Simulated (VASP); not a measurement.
## HfTiB4: atomic charges with LDA

The system is HfTiB4.

```xyz
6
Lattice="3.0836 0.0000 0.0000 -1.5418 2.6705 0.0000 0.0000 0.0000 6.7056" Properties=species:S:1:pos:R:3 pbc="T T T"
Hf    0.0000    0.0000    0.0000
Ti    0.0000    0.0000    3.3528
B     1.5418    0.8902    1.7586
B     1.5418    0.8902    4.9471
B     0.0000    1.7803    1.7586
B     0.0000    1.7803    4.9471
```

The cell comes from a database or a generator and needn't be the stable form of this composition.

```yaml
Program: VASP 6.6.1
Task: atomic charges
Functional: LDA
Potentials_or_basis: VASP PAW LDA potentials, release 54 (Hf_pv, Ti_sv, B)
Cutoff: 520 eV
k_mesh: 7 × 7 × 3
Occupations: gaussian, width 0.05 eV
Spin: spin-orbit coupling, no magnetisation
Further_INCAR_settings: ALGO = Normal; EDIFF = 1e-06
```

```json
{"Pressure": "-9.3 GPa", "Largest force": "0.032 eV/Å", "Valence electrons inside the program's atomic spheres": "Hf 8.89; Ti 10.43; B 1.98"}
```

Forces in eV/Å, atoms in the order of the input:
```
Hf   0.000  0.000  0.000
Ti   0.000  0.000  0.000
B    0.000  0.000  0.032
B    0.000  0.000 -0.032
B    0.000  0.000  0.032
B    0.000  0.000 -0.032
```

Stress tensor (GPa, compression positive):
```
 -8.76   0.00   0.00
  0.00  -8.76   0.00
  0.00   0.00 -10.40
```

Wall time 66 s on 1 thread of Intel(R) Xeon(R) Platinum 8488C (Sapphire Rapids), on a shared host, peak memory 0.27 GiB.
